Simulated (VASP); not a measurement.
## YS: single point with PBEsol

YS:

```
Y S
1.0
     0.00000    2.74365    2.74365
     2.74365    0.00000    2.74365
     2.74365    2.74365    0.00000
Y S
1 1
Direct
  0.50000 0.50000 0.50000
  0.98861 0.98861 0.01139
```

This cell differs from its parent crystal: all S atoms moved +0.062 Å, as atom 2 towards its neighbour atom 1 (Y) at 2.744 Å.

- Program: VASP 6.6.1
- Task: single point
- Functional: PBEsol
- Potentials or basis: VASP PAW PBE potentials, release 64 (Y_sv, S)
- Cutoff: 520 eV
- k mesh: 16 × 16 × 16
- Occupations: gaussian, width 0.15 eV
- Spin: no spin polarisation
- Dipole correction: no
- Further INCAR settings: ALGO = Normal; EDIFF = 1e-06; NBANDS = 16

```yaml
Pressure: -1.4 GPa
Largest_force: 0.460 eV/Å
```

Forces on the atoms (eV/Å):
```
Y    0.000  0.000 -0.460
S    0.000  0.000  0.460
```

Stress tensor (GPa, compression positive):
```
-1.57  0.00  0.00
 0.00 -1.57  0.00
 0.00  0.00 -0.98
```

Levels at points of the mesh, in eV from the Fermi level:
| k point | band 6 | band 7 | band 8 | band 9 | band 10 | band 11 | band 12 | band 13 |
| --- | --- | --- | --- | --- | --- | --- | --- | --- |
| (0.00, 0.00, 0.00) | -3.41 | -3.41 | -3.41 | -0.19 | -0.17 | -0.17 | 0.65 | 0.69 |
| (0.50, 0.00, 0.00) | -7.14 | -5.26 | -5.25 | 1.98 | 2.70 | 2.79 | 2.80 | 5.82 |
| (0.50, 0.50, 0.00) | -5.52 | -4.10 | -4.10 | -2.37 | 1.92 | 3.17 | 3.83 | 3.83 |
| (0.00, 0.50, 0.50) | -5.52 | -4.14 | -4.11 | -2.33 | 1.92 | 3.16 | 3.84 | 3.84 |

Run time: 7.5 min on 1 thread of Oxide Virtual Turin-like Processor, on a shared host, peak memory 0.35 GiB.

Caveat: the cell differs from its parent crystal (all S atoms moved +0.062 Å, as atom 2 towards its neighbour atom 1 (Y) at 2.744 Å); the PAW data sets were made with another functional, which shifts forces and pressure a little.
